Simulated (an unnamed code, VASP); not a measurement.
# Cross-check of MgTe2Pb between VASP and the unnamed code

One calculation is typed for both programs; each brings its own data sets and cutoff. How far apart do they land? The cell is invented: As first built, before any earlier steps moved the atoms (in the runner's words): it takes the MgCdTe2 structure with some of its atoms replaced by other elements, volume scaled by an estimate. It may not be a known or stable phase. The cell is taken from a series of VASP runs on this material, whose earlier steps may have relaxed, scaled or displaced it; both programs get it as it stands.

Method: plane waves, with VASP 6.6.1 beside it; band structure at HSE06 and band structure at B3LYP with an exact-exchange share of 0.2, in the unnamed code.

## Step 1: Starting point

The structure is tetragonal, space group P-4m2 (No. 115). The conventional cell has a = 4.856 Å, b = 4.856 Å, c = 6.989 Å, α = 90.00°, β = 90.00°, γ = 90.00°. Nearest to Pb lie 4 Te at 3.16 Å. Te has 2 Mg at 2.84 Å and 2 Pb at 3.16 Å nearest. Mg has 4 Te at 2.84 Å nearest. As first built, before any earlier steps moved the atoms (in the runner's words): sites of the MgCdTe2 structure (space group 115) filled with other elements, volume scaled by an estimate. Farther neighbours and most contacts between anions are not listed.

## Step 2: unnamed code: band structure, HSE06

The unnamed code runs on its default PAW (the set named soft_2) files.

Levels along a path test the potential and the projectors away from the mesh points.

Contents of input.yaml:

```yaml
crystal:
  lattice:
    - [4.8556872069, 0.0, 0.0]
    - [0.0, 4.8556872069, 0.0]
    - [0.0, 0.0, 6.9888935447]
  atoms:
    - { symbol: Pb, position: [0.0, 0.0, 0.0] }
    - { symbol: Te, position: [0.0, 0.5, 0.2884569215] }
    - { symbol: Te, position: [0.5, 0.0, 0.7115430785] }
    - { symbol: Mg, position: [0.5, 0.5, 0.5] }
hamiltonian:
  xc: { exchange: pbe, correlation: pbe, exx: { coeff: 0.25, omega: 0.2 } }
  pseudopotentials: { kind: paw }
kpoints:
  mp_grid: { grid: [3, 3, 2] }
  band_path:
    path:
      - [0.0, 0.0, 0.0]
      - [0.0, 0.4, 0.0]
      - [0.3, 0.5, 0.0]
      - [0.5, 0.5, 0.0]
      - [0.3, 0.3, 0.0]
      - [0.0, 0.0, 0.1]
      - [0.0, 0.0, 0.5]
      - [0.0, 0.4, 0.5]
      - [0.3, 0.5, 0.5]
      - [0.5, 0.5, 0.5]
      - [0.3, 0.3, 0.5]
      - [0.0, 0.5, 0.1]
      - [0.5, 0.5, 0.0]
      - [0.5, 0.5, 0.5]
    npoints: 1
scf:
  occupations: { method: gaussian, width: 0.02 }
  n_extra_bands: 8
output:
  forces: true
  stress: true
  eigenvalues: true
```

The run is started by

```console
> dft run input.yaml --threads 4 --pin off --max-ram 9216MiB --backend cpu --events-out ev --progress --plain --runs-dir out
```

Numbers of over 12 decimals in the logs are rounded to 6 here.

The log of the run:

```text
Warning: output.stress: scf.convergence.dr2_threshold = 1e-7 eV (the SCF's general default) is looser than the 4e-10 eV advised for a printed stress (1e-10 eV for each atom of the cell: 4). What an SCF threshold leaves in a stress goes as its square root, and in the free energy as the threshold itself, and one threshold admits the most on a small cell: [figures from the program's tests cut] Set scf.convergence.dr2_threshold to 4e-10 eV or tighter. The threshold is an SCF's pass mark: one that does not reach it within its budget of iterations ends unconverged, or closes short of it on a stop that the run arms, and scf.convergence.dr2_threshold's page says what that costs each kind of run
Warning: output.stress: scf.exx.energy_threshold = 1e-6 eV is looser than the 4e-8 eV advised for a stress under a hybrid functional (1e-8 eV for each atom of the cell: 4). Every SCF of the exchange loop can meet its threshold on dr2 while the loop round them stops early: no threshold on dr2 bounds what that leaves in the stress. Set scf.exx.energy_threshold to 4e-8 eV or tighter. The threshold is the loop's pass mark: a loop that does not reach it within its budget of cycles ends unconverged, and scf.exx.energy_threshold's page has the law
scf.n_extra_bands = 8 over 28 filled bands (N_el = 56.0): the run solves 36 bands
Engine: dft, aarch64-unknown-linux-gnu
Pseudopotentials: kind: paw
Pseudopotential: Pb, paw, valence charge 14, recommended cutoff 420 eV (normal), Pb.paw
Pseudopotential: Te, paw, valence charge 16, recommended cutoff 420 eV (normal), Te.paw
Pseudopotential: Mg, paw, valence charge 10, recommended cutoff 420 eV (normal), Mg.paw
Functional definition: unnamed
  parameter a_1 = 0.25
  parameter omega_1 = 0.2/angstrom
  exchange = pbe_x + (-a_1)*pbe_x_sr(omega_1) + a_1*exact_x_sr(omega_1)
  correlation = pbe_c
Crystal: 4 atoms, lattice volume = 164.782 Å³
Basis set: ecut = 420 eV, 3251 PW (Γ), exchange–correlation on 72×72×96 points (8 copies of the dense FFT grid, shifted against one another)
Bands: 36, of which v1, the nominal top of the filled ones, is band 28 counted from 1 (27 counted from 0)
Symmetry: 8 space group operations
Space group: P-4m2 (ITA 115), of the structure as read, at distance tolerance 5.5e-5 Å
k-points: 6 of 18
Non-local potential: Pb, projectors of the file, l = 0: 2, l = 1: 2, l = 2: 2, l = 3: 2
Non-local potential: Te, projectors of the file, l = 0: 2, l = 1: 2, l = 2: 2, l = 3: 2
Non-local potential: Mg, projectors of the file, l = 0: 3, l = 1: 2, l = 2: 1
PAW form: soft (Blöchl's): semilocal exchange-correlation on the pseudo side does not see the compensation charge
PAW frozen core: Pb, regenerated for the run's functional, and the local potential with it (the file was generated under x = pbe(κ = 0.804, μ = 0.219515), c = pbe(β = 0.066725))
PAW frozen core: Te, regenerated for the run's functional, and the local potential with it (the file was generated under x = pbe(κ = 0.804, μ = 0.219515), c = pbe(β = 0.066725))
PAW frozen core: Mg, regenerated for the run's functional, and the local potential with it (the file was generated under x = pbe(κ = 0.804, μ = 0.219515), c = pbe(β = 0.066725))
PAW one-centre angular grid: Pb, 590 points (default); XC on 64 Gauss nodes
PAW one-centre angular grid: Te, 590 points (default); XC on 64 Gauss nodes
PAW one-centre angular grid: Mg, 110 points (default); XC on 96 Gauss nodes
Initial density: superposition of atomic densities (neutral atoms: chi_scale 0, normalization atom), corrected by the library's trained network
Initial wavefunctions: pseudopotential atomic-orbital guess
Functional: x = pbe(κ = 0.804, μ = 0.219515), c = pbe(β = 0.066725), warm-up for x = pbe(κ = 0.804, μ = 0.219515) + 0.25 (exact − pbe) at short range (hse, ω = 0.2 Å⁻¹), c = pbe(β = 0.066725)
SCF iter   1: F=—  HF=-27792.168249 eV  |F-HF|=—  |Δ(HF+E_count)|=         —  Δρ=1.27e-3  dr2=8.67e-3  ethr=1.77e-3  ⟨swp⟩=15.0  Hψ=1010  notcnv=0
preconditioner: auto → none  [insulator: Δε(μ)=1.356 eV  Ē_g=8.550 eV  σ=0.020 eV  W_gap=1.00  n_scr=36 (ndim 8)  ℏωp=12.3 eV  f_vac=0.161  D(μ)=0.00/eV (n_scr^D=0)]
SCF iter   2: F=—  HF=-27792.168213 eV  |F-HF|=—  |Δ(HF+E_count)|=   3.57e-5  Δρ=6.55e-4  dr2=2.82e-3  ethr=1.55e-5  ⟨swp⟩=5.8  Hψ=690  notcnv=0  defer=6
SCF iter   3: F=—  HF=-27792.167985 eV  |F-HF|=—  |Δ(HF+E_count)|=   2.28e-4  Δρ=3.58e-4  dr2=4.96e-4  ethr=5.04e-6  ⟨swp⟩=4.8  Hψ=540  notcnv=0  defer=1
SCF iter   4: F=-27792.168131 eV  HF=-27792.168087 eV  |F-HF|=4.40e-5  |Δ(HF+E_count)|=   1.02e-4  Δρ=1.71e-4  dr2=7.64e-5  ethr=8.86e-7  ⟨swp⟩=3.2  Hψ=421  notcnv=0  defer=1
SCF 1 stopped early in 4 iterations: F = -27792.168131 eV  dr2 = 7.64e-5
  greatest PAW one-centre occupation: 1.000 electrons in one spin orbital (limit 2), on the Mg atom at site 3 (counted from 0), in its partial waves of l = 0
Initial density: handed on by an earlier stage of this run
Initial wavefunctions: those handed on with the density
Functional: x = pbe(κ = 0.804, μ = 0.219515) + 0.25 (exact − pbe) at short range (hse, ω = 0.2 Å⁻¹), c = pbe(β = 0.066725)
[...]
SCF iter   4: F=—  HF=-27805.165699 eV  |F-HF|=—  |Δ(HF+E_count)|=   6.57e-4  Δρ=2.33e-4  dr2=1.26e-4  ethr=1.36e-6  ⟨swp⟩=4.0  Hψ=521  notcnv=0
SCF iter   5: F=—  HF=-27805.165946 eV  |F-HF|=—  |Δ(HF+E_count)|=   2.47e-4  Δρ=1.69e-4  dr2=1.51e-4  ethr=1.43e-7  ⟨swp⟩=4.2  Hψ=504  notcnv=0
iter 6 solved again at ethr=2.07e-9 eV; its pass at ethr=1.43e-7 eV (dr2=1.16e-6 eV) is discarded
SCF iter   6: F=-27805.165912 eV  HF=-27805.165912 eV  |F-HF|=4.00e-7  |Δ(HF+E_count)|=   3.38e-5  Δρ=2.33e-5  dr2=2.40e-6  ethr=2.07e-9  ⟨swp⟩=4.8  Hψ=1044  notcnv=0
SCF 2 stopped early in 6 iterations: F = -27805.165912 eV  dr2 = 2.40e-6
  Residual-converged pass: ⟨swp⟩=4.0  Hψ=580  notcnv=0  max |occ|·‖R‖ = 6.2e-6 eV (tolerance 6.7e-6 eV)  dr2=2.43e-6  dr2_onsite=1.39e-7  max |Δocc| = 0.0e0
hybrid outer 1: dexx = +9.461e-3 eV, tail = 1.25e-4 eV
Exchange kernel: α = 0.2500, screened, ω = 0.2000 Å⁻¹, Wigner–Seitz truncation, v(0) = 1096.0540 eV·Å³, q-mesh 3×3×2, nearest image of the exchange supercell L = 13.98 Å, pair-density grid 24×24×32, without the augmentation charges, whose exchange is taken in its separable form by FFT convolution over the k-point mesh (sized by the pseudopotential files, 36×36×48 at the most), smooth part of the exact exchange by density-matrix convolution
Frozen-core exchange: fock
SCF iter   1: F=—  HF=-27805.165878 eV  |F-HF|=—  |Δ(HF+E_count)|=         —  Δρ=3.44e-5  dr2=4.52e-6  ethr=1.12e-6  ⟨swp⟩=3.8  Hψ=444  notcnv=0
preconditioner: auto → none  [insulator: Δε(μ)=1.863 eV  Ē_g=9.658 eV  σ=0.020 eV  W_gap=1.00  n_scr=36 (ndim 8)  ℏωp=12.3 eV  f_vac=0.169  D(μ)=0.00/eV (n_scr^D=0)]
SCF iter   2: F=—  HF=-27805.165877 eV  |F-HF|=—  |Δ(HF+E_count)|=   7.71e-7  Δρ=8.88e-6  dr2=2.04e-7  ethr=7.71e-9  ⟨swp⟩=4.0  Hψ=571  notcnv=0
SCF iter   3: F=—  HF=-27805.165878 eV  |F-HF|=—  |Δ(HF+E_count)|=   3.88e-7  Δρ=5.32e-6  dr2=9.50e-8  ethr=1.93e-10  ⟨swp⟩=4.7  Hψ=583  notcnv=0  defer=1
SCF iter   4: F=—  HF=-27805.165878 eV  |F-HF|=—  |Δ(HF+E_count)|=   2.06e-8  Δρ=1.86e-6  dr2=3.25e-9  ethr=1.46e-10  ⟨swp⟩=3.7  Hψ=440  notcnv=0  defer=1
SCF iter   5: F=-27805.165878 eV  HF=-27805.165878 eV  |F-HF|=2.91e-11  |Δ(HF+E_count)|=  7.09e-10  Δρ=4.03e-7  dr2=4.69e-10  ethr=5.17e-12  ⟨swp⟩=3.7  Hψ=531  notcnv=0  defer=1
SCF 3 converged in 5 iterations: F = -27805.165878 eV  dr2 = 4.69e-10
  Residual-converged pass: ⟨swp⟩=4.0  Hψ=526  notcnv=0  max |occ|·‖R‖ = 6.1e-7 eV (tolerance 6.3e-7 eV)  dr2=4.74e-10  dr2_onsite=3.20e-11  max |Δocc| = 0.0e0
hybrid outer 2: dexx = +4.664e-7 eV, tail = 2.12e-8 eV, Δε = 2.33e-3 eV (about 7.21e-5 eV left of the loop's levels), ΔF = 7.27e-3 eV/Å (tail 1.08e-3)
Exchange kernel: α = 0.2500, screened, ω = 0.2000 Å⁻¹, Wigner–Seitz truncation, v(0) = 1096.0540 eV·Å³, q-mesh 3×3×2, nearest image of the exchange supercell L = 13.98 Å, pair-density grid 24×24×32, without the augmentation charges, whose exchange is taken in its separable form by FFT convolution over the k-point mesh (sized by the pseudopotential files, 36×36×48 at the most), smooth part of the exact exchange by density-matrix convolution
Frozen-core exchange: fock
SCF iter   1: F=—  HF=-27805.165878 eV  |F-HF|=—  |Δ(HF+E_count)|=         —  Δρ=7.94e-7  dr2=7.10e-10  ethr=1.90e-10  ⟨swp⟩=7.8  Hψ=569  notcnv=0
preconditioner: auto → none  [insulator: Δε(μ)=1.862 eV  Ē_g=9.658 eV  σ=0.020 eV  W_gap=1.00  n_scr=36 (ndim 8)  ℏωp=12.3 eV  f_vac=0.170  D(μ)=0.00/eV (n_scr^D=0)]
SCF iter   2: F=-27805.165878 eV  HF=-27805.165878 eV  |F-HF|=2.55e-11  |Δ(HF+E_count)|=  7.28e-11  Δρ=2.71e-7  dr2=8.97e-11  ethr=1.47e-12 (applied; sched 1.24e-12)  ⟨swp⟩=4.0  Hψ=514  notcnv=0
SCF 4 converged in 2 iterations: F = -27805.165878 eV  dr2 = 8.97e-11
  Residual-converged pass: ⟨swp⟩=3.0  Hψ=410  notcnv=0  max |occ|·‖R‖ = 1.1e-6 eV (tolerance 1.2e-6 eV)  dr2=8.94e-11  dr2_onsite=8.29e-12  max |Δocc| = 0.0e0
hybrid outer 3: dexx = +1.499e-10 eV, tail = 2.01e-10 eV, Δε = 2.27e-5 eV (about 4.62e-6 eV left of the loop's levels), ΔF = 1.21e-4 eV/Å (tail 6.06e-5)
NSCF: frozen V_eff on 14 k-points
hybrid SCF converged: 3 outer / 13 inner (+4 warm-up), last move |dexx| = 1.50e-10 eV, tail = 2.01e-10 eV
Stability not checked: this state was not tested for a lower state beside it, because the functional holds exact exchange (a hybrid, or Hartree-Fock), whose exchange loop this test does not read (fock_operator; see scf.lower_state_search)
Free energy (F): -27805.165878 eV
Frozen-core exchange: fock
Harris-Foulkes:  -27805.165878 eV  (|F-HF|=2.55e-11)
Internal energy: -27805.165878 eV  (E = F + TS)
E sigma→0 (E₀):  -27805.165878 eV
Fermi energy:    5.417358 eV
--- Per-component energies (eV) ---
  E_band       = -1225.580881
  E_kinetic    = 722.038609
  E_local      = -6497.781643  (includes V_loc(G=0)·N_el)
  E_nonlocal   = -178.259153
  E_hartree    = 3178.050057
  E_xc         = -398.704877
  E_vxc        = -302.410283  (∫ρ·V_xc dr)
  E_exx        = -173.686799  (= α·E_x^exact, valence–valence)
  E_paw        = -19961.312968  (= ΣΔE_a)
  E_vpaw       = -977.894243  (= ΣTr[D̂ρ^β])
  E_aug_tail   = -0.000347  (compensation charges beyond the density's cutoff)
  E_ewald      = -4495.445353
  E_core_change = -0.063403  (= ΣΔE_core)
  E_smearing   = -0.000000  (= −TS)
  E_closure    = 0.000000  (closes the sum)
  Σ components = -27805.165878   (vs F -27805.165878, Δ=0.00e0)
--- Forces (eV/Å), atoms counted from 1 ---
  atom   1  Pb     0.00000000     0.00000000    -0.00000000
  atom   2  Te    -0.00000000    -0.00000000    -0.06790072
  atom   3  Te    -0.00000000     0.00000000     0.06790072
  atom   4  Mg    -0.00000000     0.00000000     0.00000000
  max |Σ_I F_I| component: 1.56e-16 eV/Å
--- Stress (GPa, compression-positive) ---
       -0.431869       0.000000       0.000000
        0.000000      -0.431869       0.000000
        0.000000       0.000000      -0.568250
  P = ⅓ Tr σ = -0.4773 GPa (-4.773 kbar)
--- Band table (eV; the first three rows and the last of 6) ---
  k-point 0: bands = [... 24 lower, 2.7381, 3.0269, 3.4025, 3.4025, 6.7167, 7.0903, 7.5413, 7.5413, ... 4 higher]
  k-point 1: bands = [... 24 lower, 2.5396, 2.6959, 2.6959, 4.2900, 6.3482, 7.8111, 8.0963, 8.2101, ... 4 higher]
  k-point 2: bands = [... 24 lower, 2.2943, 2.4457, 3.1536, 4.4013, 7.1072, 7.8388, 7.8969, 8.1723, ... 4 higher]
  k-point 5: bands = [... 24 lower, 1.6399, 2.3019, 2.6993, 4.4862, 7.0311, 7.8455, 8.8829, 9.3808, ... 4 higher]
```

Run time: 1.7 min. Hardware: 4 threads of Arm Neoverse N1, shared host; peak memory 1.4 GiB.

Reading the cycles: dr2 is the Hartree energy of the density residual (eV), the measure of convergence; HF is the Harris–Foulkes estimate of the energy, which meets the free energy F at convergence.

(Continued in part 2 of 2.)

[Lines on the potential files, build, host, timing and source positions are cut from VASP's logs without a mark.]

[Logs are printed without paths, hosts, clocks, repeated set-up lines and the standing remarks that a program may print on its own settings, such as how far it seeks lower states.]

[Hosts, paths, dates, database ids (printed as entryN), source tags and the programs' standing remarks are cut or masked in the printed files.]
